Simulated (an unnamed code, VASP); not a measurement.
**TaC in two plane-wave programs**

One calculation is typed for both programs; each brings its own data sets. How far apart do they land? The structure shown is the end of the unnamed-code relaxation below.

Program: the unnamed code. Level of theory: plane waves, with VASP 6.6.1 beside it; PBEsol. Results are calculated unless marked as measured.

### 1. Starting point

The structure is tetragonal, space group I4/mmm (No. 139). The conventional cell has a = 3.014 Å, b = 3.014 Å, c = 4.500 Å, α = 90.00°, β = 90.00°, γ = 90.00°. C has 6 Ta at 2.13 to 2.25 Å nearest. Nearest to Ta lie 6 C at 2.13 to 2.25 Å. Farther neighbours are not listed.

### 2. The unnamed code: relaxation, PBEsol

The unnamed code runs on its PAW soft_1 files.

This run makes the geometry at which the two programs are then compared.

Input file input.yaml:

```yaml
crystal:
  lattice:
    - [0.0, 2.1309709551, 2.2401530737]
    - [2.1309709551, 0.0, 2.2401530737]
    - [2.1309709551, 2.1309709551, 0.0]
  atoms:
    - { symbol: C, position: [0.5, 0.5, 0.5] }
    - { symbol: Ta, position: [0.0, 0.0, 0.0] }
  conventional_axes: [[-1, 1, 1], [1, -1, 1], [1, 1, -1]]
kpoints:
  mp_grid: { grid: [16, 16, 16] }
hamiltonian:
  xc: pbesol
  pseudopotentials: { kind: paw, paw: { folder: soft_1 }, xc_functional: pbe }
scf:
  occupations: { method: methfessel_paxton, width: 0.2 }
output:
  forces: true
  stress: true
  eigenvalues: true
relax:
  adjacent_minimum: "off"
  f_tol: 0.001
  max_steps: 60
  cell: { stress_tol: 0.01, fix: [a, b, gamma] }
```

The run is started by

```console
dft run input.yaml --threads 4 --pin off --max-ram 10240MiB --backend cpu --events-out ev --progress --plain --runs-dir out
```

Numbers of over 12 decimals in the logs are rounded to 6 here.

The log of the run:

```text
Engine: dft, aarch64-unknown-linux-gnu
Pseudopotentials: kind: paw
Pseudopotential: C, paw, valence charge 4, recommended cutoff 420 eV (normal), soft_1/C.paw
Pseudopotential: Ta, paw, valence charge 13, recommended cutoff 420 eV (normal), soft_1/Ta.paw
Functional definition: PBEsol
  exchange = pbesol_x
  correlation = pbesol_c
Crystal: 2 atoms, lattice volume = 20.345 Å³
Basis set: ecut = 420 eV, 379 PW (Γ), exchange–correlation on 48×48×48 points (8 copies of the dense FFT grid, shifted against one another)
Bands: 13, of which v1, the nominal top of the filled ones, is band 9 counted from 1 (8 counted from 0)
Symmetry: 16 space group operations
Space group: I4/mmm (ITA 139), of the structure as read, at distance tolerance 2.7e-5 Å
k-points: 349 of 4096
Non-local potential: C, projectors of the file, l = 0: 2, l = 1: 2, l = 2: 1
Non-local potential: Ta, projectors of the file, l = 0: 3, l = 1: 2, l = 2: 2, l = 3: 1
PAW form: soft (Blöchl's): semilocal exchange-correlation on the pseudo side does not see the compensation charge
PAW frozen core: C, regenerated for the run's functional, and the local potential with it (the file was generated under x = pbe(κ = 0.804, μ = 0.219515), c = pbe(β = 0.066725))
PAW frozen core: Ta, regenerated for the run's functional, and the local potential with it (the file was generated under x = pbe(κ = 0.804, μ = 0.219515), c = pbe(β = 0.066725))
PAW one-centre angular grid: C, 110 points (default); XC on 64 Gauss nodes
PAW one-centre angular grid: Ta, 590 points (default); XC on 64 Gauss nodes
Initial density: superposition of atomic densities (chi_scale 0.1, normalization cell, long waves kept (reshape's long-wave potential 0.00 eV rms))
Initial wavefunctions: pseudopotential atomic-orbital guess
Functional: x = pbesol(κ = 0.804, μ = 0.123457), c = pbesol(β = 0.046)
SCF iter   1: F=—  HF=-10056.178181 eV  |F-HF|=—  |Δ(HF+E_count)|=         —  Δρ=1.14e-1  dr2=3.52e0  ethr=3.10e-3  ⟨swp⟩=5.0  Hψ=21896  notcnv=0
preconditioner: auto → none  [metal: Δε(μ)=0.011 eV  Ē_g=11.801 eV  σ=0.200 eV  W_gap=0.04  n_scr=8 (ndim 8)  ℏωp=24.7 eV  f_vac=0.000  D(μ)=0.38/eV (n_scr^D=0)  sad-step TF]
SCF iter   2: F=—  HF=-10055.696906 eV  |F-HF|=—  |Δ(HF+E_count)|=   4.81e-1  S|Δr|=    0.00e0  Δρ=7.88e-2  dr2=1.70e0  ethr=3.10e-3  ⟨swp⟩=2.0  Hψ=8142  notcnv=0  defer=86
SCF iter   3: F=—  HF=-10055.236834 eV  |F-HF|=—  |Δ(HF+E_count)|=   4.60e-1  S|Δr|=    0.00e0  Δρ=4.17e-3  dr2=1.40e-3  ethr=3.10e-3  ⟨swp⟩=2.2  Hψ=7564  notcnv=0  defer=86
SCF iter   4: F=—  HF=-10055.237917 eV  |F-HF|=—  |Δ(HF+E_count)|=   1.08e-3  S|Δr|=    0.00e0  Δρ=8.33e-4  dr2=7.74e-5  ethr=8.22e-6  ⟨swp⟩=2.7  Hψ=10335  notcnv=0  defer=87
SCF iter   5: F=—  HF=-10055.237955 eV  |F-HF|=—  |Δ(HF+E_count)|=   3.85e-5  S|Δr|=    0.00e0  Δρ=6.86e-5  dr2=5.40e-7  ethr=4.55e-7  ⟨swp⟩=2.2  Hψ=5605  notcnv=0  defer=87
SCF iter   6: F=-10055.237955 eV  HF=-10055.237955 eV  |F-HF|=2.46e-8  |Δ(HF+E_count)|=   2.36e-7  S|Δr|=    0.00e0  Δρ=1.21e-5  dr2=3.20e-8  ethr=5.88e-10  ⟨swp⟩=7.3  Hψ=22118  notcnv=0
SCF 1 converged in 6 iterations: F = -10055.237955 eV  dr2 = 3.20e-8
  greatest PAW one-centre occupation: 0.999 electrons in one spin orbital (limit 2), on the Ta atom at site 1 (counted from 0), in its partial waves of l = 0
relax step   1: F+E_penalty+E_count = -10055.23795513 eV  Δ(F+E_penalty+E_count) = +0.000e0 eV  max|allowed force component| = 1.578e-29 eV/Å  Δτ_max = 0.0000 Å  P = +31.223 GPa  Ω = 20.345 Å³  fix = [a, b, gamma]  reactions: a +45.234, b +45.234 GPa  (6 SCF iters, dr2 threshold 1.00e-7 eV, accepted)
[...]
relax step   2: F+E_penalty+E_count = -10055.23870336 eV  Δ(F+E_penalty+E_count) = -7.482e-4 eV  max|allowed force component| = 5.916e-30 eV/Å  Δτ_max = 0.0000 Å  P = +29.407 GPa  Ω = 20.444 Å³  energy of the carried Pulay correction = -1.232e-4 eV  fix = [a, b, gamma]  reactions: a +44.281, b +44.281 GPa  (4 SCF iters, dr2 threshold 2.00e-7 eV, accepted)
[...]
relax step   3: F+E_penalty+E_count = -10055.23872559 eV  Δ(F+E_penalty+E_count) = -2.222e-5 eV  max|allowed force component| = 1.282e-29 eV/Å  Δτ_max = 0.0000 Å  P = +29.579 GPa  Ω = 20.434 Å³  energy of the carried Pulay correction = -1.113e-4 eV  fix = [a, b, gamma]  reactions: a +44.372, b +44.372 GPa  (3 SCF iters, dr2 threshold 2.00e-7 eV, accepted)
[...]
relax step   4: F+E_penalty+E_count = -10055.23883850 eV  Δ(F+E_penalty+E_count) = -1.129e-4 eV  max|allowed force component| = 1.514e-29 eV/Å  Δτ_max = 0.0000 Å  P = +29.586 GPa  Ω = 20.434 Å³  fix = [a, b, gamma]  reactions: a +44.376, b +44.376 GPa  stress off target by 5.63e-3 GPa on what of the cell is left free  SCF on the basis re-selected at this cell (its energy is not comparable with the rows above)  (5 SCF iters)
basis re-selected at this cell: Δ(F+E_penalty+E_count) = -1.129e-4 eV, ΔP = +0.007 GPa vs the last step (what re-selecting the basis moved, of the pressure what is left beyond the Pulay correction that the steps carried, after the strain that the cell walked since its last selection, with what the two solves' SCF thresholds leave and, on support functions, any second-order correction that the steps lacked; it is no m [...]
SCF converged after 5 iterations
Stability not checked: this state was not tested for a lower state beside it, because cold or Methfessel-Paxton smearing, or corrected tetrahedra, fill the levels in a way that the test cannot read (fill_not_monotonic; see scf.lower_state_search)
Free energy (F): -10055.238839 eV
Harris-Foulkes:  -10055.238839 eV  (|F-HF|=3.64e-12)
Internal energy: -10055.237809 eV  (E = F + TS)
E sigma→0 (E₀):  -10055.238581 eV
Entropy (-TS):   -0.001029 eV (-0.515 meV/atom)
Fermi energy:    21.500885 eV
--- Per-component energies (eV) ---
  E_band       = -39.444652
  E_kinetic    = 487.062831
  E_local      = -501.011184  (includes V_loc(G=0)·N_el)
  E_nonlocal   = 15.669032
  E_hartree    = 184.044724
  E_xc         = -369.107566
  E_vxc        = -295.921160  (∫ρ·V_xc dr)
  E_paw        = -8277.960544  (= ΣΔE_a)
  E_vpaw       = -113.333726  (= ΣTr[D̂ρ^β])
  E_aug_tail   = 0.000107  (compensation charges beyond the density's cutoff)
  E_ewald      = -1594.170024
  E_core_change = 0.234813  (= ΣΔE_core)
  E_smearing   = -0.001029  (= −TS)
  E_closure    = 0.000000  (closes the sum)
  Σ components = -10055.238839   (vs F -10055.238839, Δ=0.00e0)
--- Forces (eV/Å), atoms counted from 1 ---
  atom   1  C      0.00000000     0.00000000     0.00000000
  atom   2  Ta    -0.00000000    -0.00000000    -0.00000000
  max |Σ_I F_I| component: 2.18e-29 eV/Å
--- Stress (GPa, compression-positive) ---
       44.375871      -0.000000      -0.000000
       -0.000000      44.375871      -0.000000
       -0.000000      -0.000000       0.005632
  P = ⅓ Tr σ = 29.5858 GPa (295.858 kbar)
--- Band table (eV; the first three rows and the last of 349) ---
  k-point 0: bands = [... 5 lower, 19.5430, 20.2607, 20.2607, 20.7472, 21.1167, 21.1167, 21.6901, 22.6486]
  k-point 1: bands = [... 5 lower, 19.2526, 19.5601, 20.0117, 20.5003, 20.7088, 21.4050, 22.6485, 23.5435]
  k-point 2: bands = [... 5 lower, 18.2782, 18.6213, 19.0317, 20.6541, 20.8886, 21.8498, 24.0688, 25.0482]
  k-point 348: bands = [... 5 lower, 16.4449, 16.5077, 20.0241, 20.0241, 24.4437, 26.1164, 26.1164, 28.8262]
--- Relaxed structure (3 steps of the walk, 3 accepted, 1 SCFs on fresh bases) ---
  F+E_penalty+E_count = -10055.23883850 eV   max|allowed force component| = 1.514e-29 eV/Å   (the final SCF, on the basis selected at the relaxed cell)
  cell:  # Å, volume = 20.4342 Å³
    - [0.0, 2.1309709551, 2.249953]
    - [2.1309709551, 0, 2.249953]
    - [2.1309709551, 2.1309709551, 0]
  atoms:
    - { symbol: C, position: [0.500000, 0.500000, 0.500000] }
    - { symbol: Ta, position: [0, 0, 0] }
```

The job ended after 6.6 s (4 threads of Arm Neoverse V1, shared host; peak memory 0.4 GiB).

In the SCF lines HF is the Harris–Foulkes energy and dr2 the Hartree energy of the density residual, in eV; the loop may stop once dr2 is under the threshold and the program's other checks hold. Hψ counts applications of the Hamiltonian.

### 3. VASP: single point, PBEsol, pair 1

The same cell, functional, mesh and smearing now go to VASP, with its own data sets.

Lines of VASP's logs that name or quote its potential files are left out.

Input file INCAR:

```
SYSTEM = TaC
PREC = Accurate
ENCUT = 600
EDIFF = 1E-06
NELM = 120
ISMEAR = 1
SIGMA = 0.2
LREAL = .FALSE.
ALGO = Normal
GGA = PS
NBANDS = 13
LASPH = .TRUE.
LORBIT = 11
LWAVE = .FALSE.
LCHARG = .FALSE.
ISIF = 2
GGA_COMPAT = .FALSE.
KPAR = 2
```

Input file POSCAR:

```
TaC
1.0
    0.0000000000      2.1309709551      2.2499531533
    2.1309709551      0.0000000000      2.2499531533
    2.1309709551      2.1309709551      0.0000000000
C Ta
1 1
Direct
    0.5000000000      0.5000000000      0.5000000000
    0.0000000000      0.0000000000      0.0000000000
```

Input file KPOINTS:

```
Automatic mesh
0
Gamma
16 16 16
0 0 0
```

The projector-augmented-wave data sets are C and Ta_pv (PBE family, release 64).

The run is started by

```console
mpirun -np 2 vasp_std
```

The log of the run:

```text
[banner, memory and clock lines left out]
running    2 mpi-ranks, on    1 nodes
 distrk:  each k-point on    1 cores,    2 groups
 distr:  one band on    1 cores,    1 groups

 POSCAR found type information on POSCAR C Ta
 POSCAR found :  2 types and       2 ions
|                                                                             |
|               ----> ADVICE to this user running VASP <----                  |
|                                                                             |
|     You enforced a specific xc type in the INCAR file but a different       |
|     [... a line on the potential file left out ...]
|     I HOPE YOU KNOW WHAT YOU ARE DOING!                                     |
|                                                                             |

 LDA part: xc-table for (Slater+PW92), standard interpolation
 POSCAR, INCAR and KPOINTS ok, starting setup
 FFT: planning ... GRIDC
 FFT: planning ... GRID_SOFT
 FFT: planning ... GRID
 WAVECAR not read
 entering main loop
       N       E                     dE             d eps       ncg     rms          rms(c)
DAV:   1     0.865636917170E+02    0.86564E+02   -0.87017E+03  9082   0.127E+03
DAV:   2    -0.236497766905E+02   -0.11021E+03   -0.10530E+03 11024   0.322E+02
DAV:   3    -0.265445397914E+02   -0.28948E+01   -0.28702E+01 11030   0.462E+01
DAV:   4    -0.265627083281E+02   -0.18169E-01   -0.18158E-01 10189   0.397E+00
DAV:   5    -0.265628210149E+02   -0.11269E-03   -0.11268E-03 10997   0.289E-01    0.290E+01
DAV:   6    -0.233538944407E+02    0.32089E+01   -0.79682E+00 10573   0.262E+01    0.114E+01
DAV:   7    -0.233246616076E+02    0.29233E-01   -0.41656E-01 10614   0.504E+00    0.691E+00
DAV:   8    -0.232968323991E+02    0.27829E-01   -0.76205E-02 10819   0.203E+00    0.112E+00
DAV:   9    -0.232926115456E+02    0.42209E-02   -0.11744E-02 10499   0.716E-01    0.139E-01
DAV:  10    -0.232925745461E+02    0.36999E-04   -0.62450E-04 11002   0.308E-01    0.555E-02
DAV:  11    -0.232925601474E+02    0.14399E-04   -0.36716E-05 10939   0.677E-02    0.806E-03
DAV:  12    -0.232925596943E+02    0.45316E-06   -0.24835E-06  9768   0.159E-02
   1 F= -.23292560E+02 E0= -.23292231E+02  d E =-.987314E-03
```

Hardware: 2 MPI ranks of Intel Xeon Platinum 8259CL at 2.50GHz (Skylake/Cascade Lake), shared host.

OUTCAR, selected parts (step 3):

```text
ion  position               nearest neighbor table
   1  0.500  0.500  0.500-   2 2.13   2 2.13   2 2.13   2 2.13   2 2.25   2 2.25
   2  0.000  0.000  0.000-   1 2.13   1 2.13   1 2.13   1 2.13   1 2.25   1 2.25

  LATTYP: Found a body centered tetragonal cell.
 ALAT       =     3.0136480257
 C/A-ratio  =     1.4931758016

 Subroutine GETGRP returns: Found 16 space group operations
 (whereof 16 operations were pure point group operations)

The static configuration has the point symmetry D_4h.

 Found    349 irreducible k-points:

   k-points           NKPTS =    349   k-points in BZ     NKDIM =    349   number of bands    NBANDS=     13

   dimension x,y,z NGX =    28 NGY =   28 NGZ =   24
   dimension x,y,z NGXF=    56 NGYF=   56 NGZF=   48

   ENCUT  =  600.0 eV  44.10 Ry    6.64 a.u.   6.19  6.19  6.02*2*pi/ulx,y,z

   NELECT =      15.0000    total number of electrons

 k-points in reciprocal lattice and weights: Automatic mesh
   0.00000000  0.00000000  0.00000000       0.000
   0.06250000  0.00000000  0.00000000       0.002
   0.12500000  0.00000000  0.00000000       0.002
   0.18750000  0.00000000  0.00000000       0.002
   0.25000000  0.00000000  0.00000000       0.002
   0.31250000  0.00000000  0.00000000       0.002
   0.37500000  0.00000000  0.00000000       0.002
   0.43750000  0.00000000  0.00000000       0.002
   0.50000000  0.00000000  0.00000000       0.001
[...]
-0.31250000  0.18750000  0.50000000       0.001
  -0.25000000  0.25000000  0.50000000       0.000

 average (electrostatic) potential at core
       1 -46.1028       2 -33.8950

 E-fermi :   9.0556

 k-point     1 :       0.0000    0.0000    0.0000
  band No.  band energies     occupation
    ...
      6       7.7974      2.00000
      7       7.7974      2.00000
      8       8.3283      2.00000
      9       8.7012      2.03108
     10       8.7012      2.03108
     11       9.2210      0.00664
     12      10.1806     -0.00000
     13      16.8644      0.00000

 k-point     2 :       0.0625    0.0000    0.0000
  band No.  band energies     occupation
    ...
      6       7.1113      2.00000
      7       7.5623      2.00000
      8       8.0503      2.00000
      9       8.2619      2.00000
     10       8.9790      1.59816
     11      10.2027     -0.00000
     12      11.0950     -0.00000
     13      17.0754      0.00000

 k-point     3 :       0.1250    0.0000    0.0000
  band No.  band energies     occupation
    ...
      5       5.8272      2.00000
      6       6.1706      2.00000
      7       6.5855      2.00000
      8       8.1968      2.00000
      9       8.4295      2.00009
     10       9.4219     -0.02648
     11      11.6326     -0.00000
     12      12.6125     -0.00000
     13      17.6286      0.00000

  Total        5.8119274      5.8119274      0.1163452      0.0000000      0.0000000     -0.0000000
  in kB      455.6928701    455.6928701      9.1222157      0.0000000      0.0000000     -0.0000000
  external PRESSURE =     306.8359853 kB  Pullay stress =       0.0000000 kB

  energy-cutoff  :      600.00
  volume of cell :       20.43
      direct lattice vectors                 reciprocal lattice vectors
     0.000000000  2.130970955  2.249953153    -0.234634826  0.234634826  0.222226849
     2.130970955  0.000000000  2.249953153     0.234634826 -0.234634826  0.222226849
     2.130970955  2.130970955  0.000000000     0.234634826  0.234634826 -0.222226849

 POSITION                                       TOTAL-FORCE (eV/Angst)
 -----------------------------------------------------------------------------------
      2.13097      2.13097      2.24995         0.000000     -0.000000     -0.000000
      0.00000      0.00000      0.00000         0.000000      0.000000      0.000000
 -----------------------------------------------------------------------------------
    total drift:                                0.000000      0.000000      0.000000

  FREE ENERGIE OF THE ION-ELECTRON SYSTEM (eV)
  ---------------------------------------------------
  free  energy   TOTEN  =       -23.2925596943 eV

  energy  without entropy=      -23.2915723801  energy(sigma->0) =      -23.29223059

 total charge
# of ion       s       p       d       tot
------------------------------------------
    1        0.873   1.636   0.000   2.509
    2        0.325   6.330   2.536   9.191
--------------------------------------------------
tot          1.198   7.966   2.536  11.699

[... 3 further parts left out ...]
```

The run ends at a pressure of 30.68 GPa.

### 4. Side by side

Known differences besides the potentials themselves: the data sets hold 17 valence electrons in the unnamed code (on its PAW soft_1 files) and 15 in VASP; the cutoff is 420 eV in the unnamed code and 600 eV in VASP; the unnamed code makes its cores anew for this functional, VASP keeps those of its PBE data sets; the unnamed code's pressure holds a Pulay correction, VASP's none. Total energies have different zeros and are not compared.

The two programs side by side:

| quantity | unnamed code | VASP | difference |
| --- | --- | --- | --- |
| pressure (GPa) | 29.59 | 30.68 | -1.10 |

### 5. The unnamed code: relaxation, PBEsol

This run makes the geometry at which the two programs are then compared. The cell compared in this pair holds 20.77 Å³, against 20.43 Å³ for the pair before.

The structure compared here is the end of the unnamed-code relaxation.

input.yaml, as its differences from that of step 2:

```diff
@@ -2,5 +2,5 @@
   lattice:
-    - [0.0, 2.1309709551, 2.2401530737]
-    - [2.1309709551, 0.0, 2.2401530737]
-    - [2.1309709551, 2.1309709551, 0.0]
+    - [0.0, 2.1531685692, 2.2316894434]
+    - [2.1531685692, 0.0, 2.2316894434]
+    - [2.1531685692, 2.1531685692, 0.0]
   atoms:
```

The run is started by

```console
dft run input.yaml --threads 4 --pin off --max-ram 10240MiB --backend cpu --events-out ev --progress --plain --runs-dir out
```

The log of the run:

```text
[...]
Crystal: 2 atoms, lattice volume = 20.693 Å³
Basis set: ecut = 420 eV, 403 PW (Γ), exchange–correlation on 48×48×48 points (8 copies of the dense FFT grid, shifted against one another)
Bands: 13, of which v1, the nominal top of the filled ones, is band 9 counted from 1 (8 counted from 0)
Symmetry: 16 space group operations
[...]
k-points: 349 of 4096
[...]
k-point 348: bands = [... 5 lower, 16.1937, 16.2245, 19.5756, 19.5756, 24.0026, 25.6436, 25.6436, 28.3892]
--- Relaxed structure (3 steps of the walk, 3 accepted, 1 SCFs on fresh bases) ---
[...]
cell:  # Å, volume = 20.7713 Å³
    - [0, 2.1531685692, 2.240153]
    - [2.1531685692, 0, 2.240153]
    - [2.1531685692, 2.1531685692, 0]
  atoms:
    - { symbol: C, position: [0.5, 0.5, 0.5] }
    - { symbol: Ta, position: [0, 0, 0] }
[key lines of the parts left out:]
SCF converged after 5 iterations
Free energy (F): -10055.339998 eV
Fermi energy:    21.124888 eV
P = ⅓ Tr σ = 21.1948 GPa (211.948 kbar)
```

Wall time 6.8 s (4 threads of Arm Neoverse V1, shared host); peak memory 0.41 GiB.

(Continued in part 2 of 2.)

[Lines on the potential files, build, host, timing and source positions are cut from VASP's logs without a mark.]

[Logs are printed without paths, hosts, clocks, repeated set-up lines and the standing remarks that a program may print on its own settings, such as how far it seeks lower states.]

[Hosts, paths, dates, database ids (printed as entryN), source tags and the programs' standing remarks are cut or masked in the printed files.]

[VASP runs that did not converge can be left out without a line of their own.]
